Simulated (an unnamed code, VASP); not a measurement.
# Cross-check of InP between VASP and the unnamed code, part 2 of 2

One calculation is typed for both programs; each brings its own data sets. How far apart do they land? The cell is taken from a series of runs on this material, whose earlier steps may have relaxed, scaled, displaced or heated it; both programs get it as it stands.

VASP 6.6.1 and the unnamed code.

So far: Starting point; VASP: zone-centre phonons, PBE.

In doubt: the program warns that the response may not be converged on this k-mesh, which bears on the force constants and all frequencies.

### 3. The unnamed code: zone-centre phonons, PBE

Level of this step: the unnamed code beside VASP: Kohn-Sham DFT, plane waves, PBE (unnamed code).

The unnamed code runs on its PAW soft_1 files.

The same cell, functional and mesh now go to the unnamed code, which takes its cutoff from its data sets.

input.yaml

```yaml
crystal:
  lattice:
    - [0.0627522135, 2.9830148594, 2.9830148594]
    - [2.9830148594, 0.0627522135, 2.9830148594]
    - [2.9830148594, 2.9830148594, 0.0627522135]
  atoms:
    - { symbol: P, position: [0.7517381155, 0.7517381155, 0.7517381155] }
    - { symbol: In, position: [-0.0017381155, -0.0017381155, -0.0017381155] }
kpoints:
  mp_grid: { grid: [20, 20, 20] }
hamiltonian:
  xc: pbe
  pseudopotentials: { kind: paw, paw: { folder: soft_1 } }
scf:
  occupations: { method: fixed }
output:
  eigenvalues: true
phonons:
  method: dfpt
  dielectric: true
  rigid_motions: translations
```

The run is started by

```console
$ dft run input.yaml --threads 4 --pin off --max-ram 10240MiB --backend cpu --events-out ev --progress --plain --runs-dir out
```

Numbers of over 12 decimals in the logs are rounded to 6 here.

The log of the run:

```text
Engine: dft, aarch64-unknown-linux-gnu
Pseudopotentials: kind: paw
Pseudopotential: P, paw, valence charge 5, recommended cutoff 420 eV (normal), soft_1/P.paw
Pseudopotential: In, paw, valence charge 13, recommended cutoff 420 eV (normal), soft_1/In.paw
Functional definition: PBE
  parameter kappa = 0.804
  parameter beta = 0.066725
  exchange = pbe_x(kappa = kappa, mu = beta*pi^2/3)
  correlation = pbe_c(beta = beta)
Crystal: 2 atoms, lattice volume = 51.413 Å³
Basis set: ecut = 420 eV, 977 PW (Γ), exchange–correlation on 60×60×60 points (8 copies of the dense FFT grid, shifted against one another)
Bands: 13, of which v1, the nominal top of the filled ones, is band 9 counted from 1 (8 counted from 0)
Symmetry: 6 space group operations
k-points: 2112 of 8000 (irreducible under 2 space group operations, time reversal used)
Non-local potential: P, projectors of the file, l = 0: 2, l = 1: 2, l = 2: 1
Non-local potential: In, projectors of the file, l = 0: 2, l = 1: 2, l = 2: 2, l = 3: 1
PAW form: soft (Blöchl's): semilocal exchange-correlation on the pseudo side does not see the compensation charge
PAW one-centre angular grid: P, 110 points (default); XC on 64 Gauss nodes
PAW one-centre angular grid: In, 590 points (default); XC on 64 Gauss nodes
Initial density: superposition of atomic densities (chi_scale 0.1, normalization cell, long waves kept (reshape's long-wave potential 0.00 eV rms))
Initial wavefunctions: pseudopotential atomic-orbital guess
Functional: x = pbe(κ = 0.804, μ = 0.219515), c = pbe(β = 0.066725)
SCF iter   1: F=—  HF=-6354.278256 eV  |F-HF|=—  |Δ(HF+E_count)|=         —  Δρ=3.40e-2  dr2=8.61e-1  ethr=3.10e-3  ⟨swp⟩=5.0  Hψ=148142  notcnv=0  defer=4060
preconditioner: auto → none  [insulator: Δε(μ)=0.804 eV  Ē_g=14.410 eV  n_scr=14 (ndim 8)  ℏωp=22.0 eV  f_vac=0.000  ε∞_Penn≈3.3]
SCF iter   2: F=—  HF=-6354.068263 eV  |F-HF|=—  |Δ(HF+E_count)|=   2.10e-1  Δρ=1.56e-2  dr2=9.11e-2  ethr=3.10e-3  ⟨swp⟩=3.3  Hψ=59705  notcnv=0  defer=4103
SCF iter   3: F=—  HF=-6354.059137 eV  |F-HF|=—  |Δ(HF+E_count)|=   9.13e-3  Δρ=6.25e-3  dr2=1.48e-2  ethr=5.06e-4  ⟨swp⟩=2.5  Hψ=42554  notcnv=0  defer=4197
SCF iter   4: F=—  HF=-6354.059293 eV  |F-HF|=—  |Δ(HF+E_count)|=   1.56e-4  Δρ=1.01e-3  dr2=3.58e-4  ethr=8.20e-5  ⟨swp⟩=3.6  Hψ=52322  notcnv=0  defer=4214
SCF iter   5: F=—  HF=-6354.059217 eV  |F-HF|=—  |Δ(HF+E_count)|=   7.61e-5  Δρ=2.30e-4  dr2=1.27e-5  ethr=1.99e-6  ⟨swp⟩=2.0  Hψ=50694  notcnv=0  defer=4218
SCF iter   6: F=—  HF=-6354.059230 eV  |F-HF|=—  |Δ(HF+E_count)|=   1.38e-5  Δρ=2.89e-5  dr2=3.92e-7  ethr=7.06e-8  ⟨swp⟩=2.1  Hψ=37311  notcnv=0  defer=3188
SCF iter   7: F=—  HF=-6354.059230 eV  |F-HF|=—  |Δ(HF+E_count)|=   5.49e-7  Δρ=7.60e-6  dr2=3.20e-8  ethr=2.18e-9  ⟨swp⟩=2.0  Hψ=46461  notcnv=0  defer=331
SCF iter   8: F=—  HF=-6354.059230 eV  |F-HF|=—  |Δ(HF+E_count)|=   5.84e-9  Δρ=1.61e-6  dr2=1.51e-9  ethr=1.78e-10  ⟨swp⟩=2.0  Hψ=46460  notcnv=0  defer=329
SCF iter   9: F=-6354.059230 eV  HF=-6354.059230 eV  |F-HF|=1.46e-11  |Δ(HF+E_count)|=  3.02e-10  Δρ=2.74e-7  dr2=3.91e-11  ethr=1.00e-12  ⟨swp⟩=10.5  Hψ=208529  notcnv=0
SCF 1 converged in 9 iterations: F = -6354.059230 eV  dr2 = 3.91e-11
  greatest PAW one-centre occupation: 0.981 electrons in one spin orbital (limit 2), on the In atom at site 1 (counted from 0), in its partial waves of l = 2
NSCF: frozen V_eff on 5 k-points
DFPT response loops at Γ: preconditioner auto → none (the input reference at scf.mixing.eps_inf says where Resta's filter doesn't serve); β = 0.50; Broyden in place of MSR1
── the response to a field inside a basis, on 22×22×22 k-points: an SCF that follows is theirs, and a resumed run solves both again ──
Bands: 10, of which v1, the nominal top of the filled ones, is band 9 counted from 1 (8 counted from 0)
k-points: 1012
Initial density: handed on by an earlier stage of this run
Initial wavefunctions: pseudopotential atomic-orbital guess (no wavefunctions were taken with the density)
Eigensolver: Dense (1012 Hₖ)
SCF iter   1: F=—  HF=-6354.056784 eV  |F-HF|=—  |Δ(HF+E_count)|=         —  Δρ=1.21e-4  dr2=1.25e-6  ethr=1.00e-1
preconditioner: auto → none  [insulator: Δε(μ)=0.534 eV  Ē_g=12.498 eV  n_scr=14 (ndim 8)  ℏωp=22.0 eV  f_vac=0.016  ε∞_Penn≈4.1]
SCF iter   2: F=—  HF=-6354.056786 eV  |F-HF|=—  |Δ(HF+E_count)|=   2.09e-6  Δρ=5.97e-5  dr2=3.77e-7  ethr=6.94e-9
SCF iter   3: F=-6354.056787 eV  HF=-6354.056787 eV  |F-HF|=2.42e-8  |Δ(HF+E_count)|=   9.18e-7  Δρ=1.16e-5  dr2=4.82e-8  ethr=2.09e-9
SCF 1 converged in 3 iterations: F = -6354.056787 eV  dr2 = 4.82e-8
DFPT response loops at Γ: mixed as the last ones told, above
WARN: field response: ε∞ stands inside a basis, on 22×22×22 points; the force constants stand on the 20×20×20 k-mesh, whose period is 11.01 times the interband length at k = (0.0000, 0.0000, 0.0000), direct gap 0.504 eV, under 14: take them and everything formed from them as unconverged, and compare with a denser kpoints.mp_grid
SCF converged after 9 iterations
Free energy (F): -6354.059230 eV
Harris-Foulkes:  -6354.059230 eV  (|F-HF|=1.46e-11)
Internal energy: -6354.059230 eV  (E = F + TS)
E sigma→0 (E₀):  -6354.059230 eV
Fermi energy:    6.832824 eV
--- Per-component energies (eV) ---
  E_band       = -55.364495
  E_kinetic    = 287.103617
  E_local      = -1343.763435  (includes V_loc(G=0)·N_el)
  E_nonlocal   = 359.607944
  E_hartree    = 538.793460
  E_xc         = -215.225489
  E_vxc        = -149.656677  (∫ρ·V_xc dr)
  E_paw        = -4768.430570  (= ΣΔE_a)
  E_vpaw       = -286.242926  (= ΣTr[D̂ρ^β])
  E_aug_tail   = 0.000145  (compensation charges beyond the density's cutoff)
  E_ewald      = -1212.144902
  E_smearing   = -0.000000  (= −TS)
  E_closure    = 0.000000  (closes the sum)
  Σ components = -6354.059230   (vs F -6354.059230, Δ=0.00e0)
--- Band table (eV; the first three rows and the last of 2112) ---
  k-point 0: bands = [... 5 lower, -4.6096, 6.6158, 6.8328, 6.8328, 7.3367, 10.6651, 10.9684, 10.9684]
  k-point 1: bands = [... 5 lower, -4.5812, 6.3279, 6.6264, 6.7999, 7.7097, 10.7235, 10.9599, 11.0157]
  k-point 2: bands = [... 5 lower, -4.4966, 5.6364, 6.5274, 6.7087, 8.1301, 10.8781, 10.9931, 11.1439]
  k-point 2111: bands = [... 5 lower, -3.0607, 1.0668, 5.9470, 5.9470, 8.4822, 11.7214, 11.7214, 13.8181]
--- Phonons (Γ-DFPT): 2 representative perturbations + reference, on 2112 of 8000 k-points (Σ response iterations 6) ---
  k mesh reduced under 2 symmetry operations, with k and −k counted as one. Each operation leaves every solved perturbation unchanged. A smaller set is not considered because the run solves the response to a homogeneous field
  ASR residual: 3.194e-5 → 0.000e0 eV/Å²; symmetrization residual: 6.476e-7 eV/Å²
  ASR residual per site (eV/Å²): 1.98e-5 3.19e-5
  Γ frequencies (cm⁻¹): 0.00 0.00 0.00 291.19 296.46 296.46
  ε∞ (high-frequency dielectric tensor):
       11.378178     0.111783     0.111783
        0.111783    11.378178     0.111783
        0.111783     0.111783    11.378178
  ε⁰ (static dielectric tensor: ions relaxed, cell fixed):
       14.351872     0.253543     0.253543
        0.253543    14.351872     0.253543
        0.253543     0.253543    14.351872
  ε⁰ − ε∞ (ionic part):
        2.973694     0.141760     0.141760
        0.141760     2.973694     0.141760
        0.141760     0.141760     2.973694
  softest optical mode at Γ: 291.19 cm⁻¹; the repairs (sum rule, projections) moved no ω² at Γ by more than (0.58 cm⁻¹)²
  Born effective charges Z* (e; rows j = field, columns β = displacement):
    site 0:
        -2.56349   -0.04484   -0.04484
        -0.04484   -2.56349   -0.04484
        -0.04484   -0.04484   -2.56349
    site 1:
         2.56349    0.04484    0.04484
         0.04484    2.56349    0.04484
         0.04484    0.04484    2.56349
  Z* charge neutrality: 1.830e-4 e pre-enforcement
  solved inside a basis spanned on kpoints, on 22×22×22 k-points transformed towards the longest dipole: ε∞ is read to err by 3.5e-2, Z* by 1.4e-2 e (field_mesh: kpoints solves on kpoints); Z* is corrected for what the basis lacks
  optical modes at Γ without the LO–TO term, one row a degenerate level:
      ω (cm⁻¹)  modes    IR ((D/Å)²/amu)
        291.19      1             6.6577
        296.46      2            11.9993
  optical modes at Γ + LO–TO along q̂ = [1.0000, 0.0000, 0.0000]:
      ω (cm⁻¹)  modes    IR ((D/Å)²/amu)
        292.92      1             6.4615
        296.46      1             5.9996
        330.98      1             6.1958
  optical modes at Γ + LO–TO along q̂ = [0.0000, 1.0000, 0.0000]:
      ω (cm⁻¹)  modes    IR ((D/Å)²/amu)
        292.92      1             6.4615
        296.46      1             5.9996
        330.98      1             6.1958
  optical modes at Γ + LO–TO along q̂ = [0.0000, 0.0000, 1.0000]:
      ω (cm⁻¹)  modes    IR ((D/Å)²/amu)
        292.92      1             6.4615
        296.46      1             5.9996
        330.98      1             6.1958
```

The job ended after 3.8 min (4 threads of Arm Neoverse V1, shared host; peak memory 4.6 GiB).

Reading the cycles: dr2 is the Hartree energy of the density residual (eV), the measure of convergence; HF is the Harris–Foulkes estimate of the energy, which meets the free energy F at convergence.

### 4. Side by side

Known differences besides the potentials themselves: fixed occupations in the unnamed code, narrow Gaussian smearing in VASP; VASP's response is taken on the typed mesh, the unnamed code refines its own for the field response alone; the cutoff is 420 eV in the unnamed code and 500 eV in VASP. Total energies have different zeros and are not compared.

The two programs side by side:

| quantity | unnamed code | VASP | difference |
| --- | --- | --- | --- |
| ε∞ xx | 11.38 | 11.60 | -1.88 % |
| ε∞ yy | 11.38 | 11.60 | -1.88 % |
| ε∞ zz | 11.38 | 11.60 | -1.88 % |
| Born charge of P1 (mean of the diagonal) (e) | -2.56 | -2.58 | +0.02 |
| Born charge of In2 (mean of the diagonal) (e) | 2.56 | 2.58 | -0.02 |
| optical mode 1 (cm⁻¹) | 291.2 | 290.1 | +0.38 % |
| optical mode 2 to 3 (cm⁻¹) | 296.5 | 295.3 | +0.40 % |

Modes are paired by rising frequency, not by their patterns, so a pair may set unlike modes beside each other; they are those without the splitting of longitudinal modes.

### 5. Results

```
r.m.s. difference of the optical zone-centre modes, each program's sorted by frequency (zone-centre phonons, PBE) : 1.2 cm⁻¹
difference in ε∞ xx (zone-centre phonons, PBE)                                                                    : -1.9 %
```

**Reading.** The r.m.s. difference of the optical zone-centre modes, each program's sorted by frequency is 1.2 cm⁻¹ (zone-centre phonons, PBE). Among the rows given in per cent, the largest difference of the zone-centre phonons, PBE pair is in ε∞ xx, -1.9 %. Such differences can come from data sets, numerical settings and the points named under the comparisons, not from the functional's error against experiment.

[Lines on the potential files, build, host, timing and source positions are cut from VASP's logs without a mark.]

[Logs are printed without paths, hosts, clocks, repeated set-up lines and the standing remarks that a program may print on its own settings, such as how far it seeks lower states.]

[Hosts, paths, dates, database ids (printed as entryN), source tags and the programs' standing remarks are cut or masked in the printed files.]

[VASP runs that did not converge can be left out without a line of their own.]
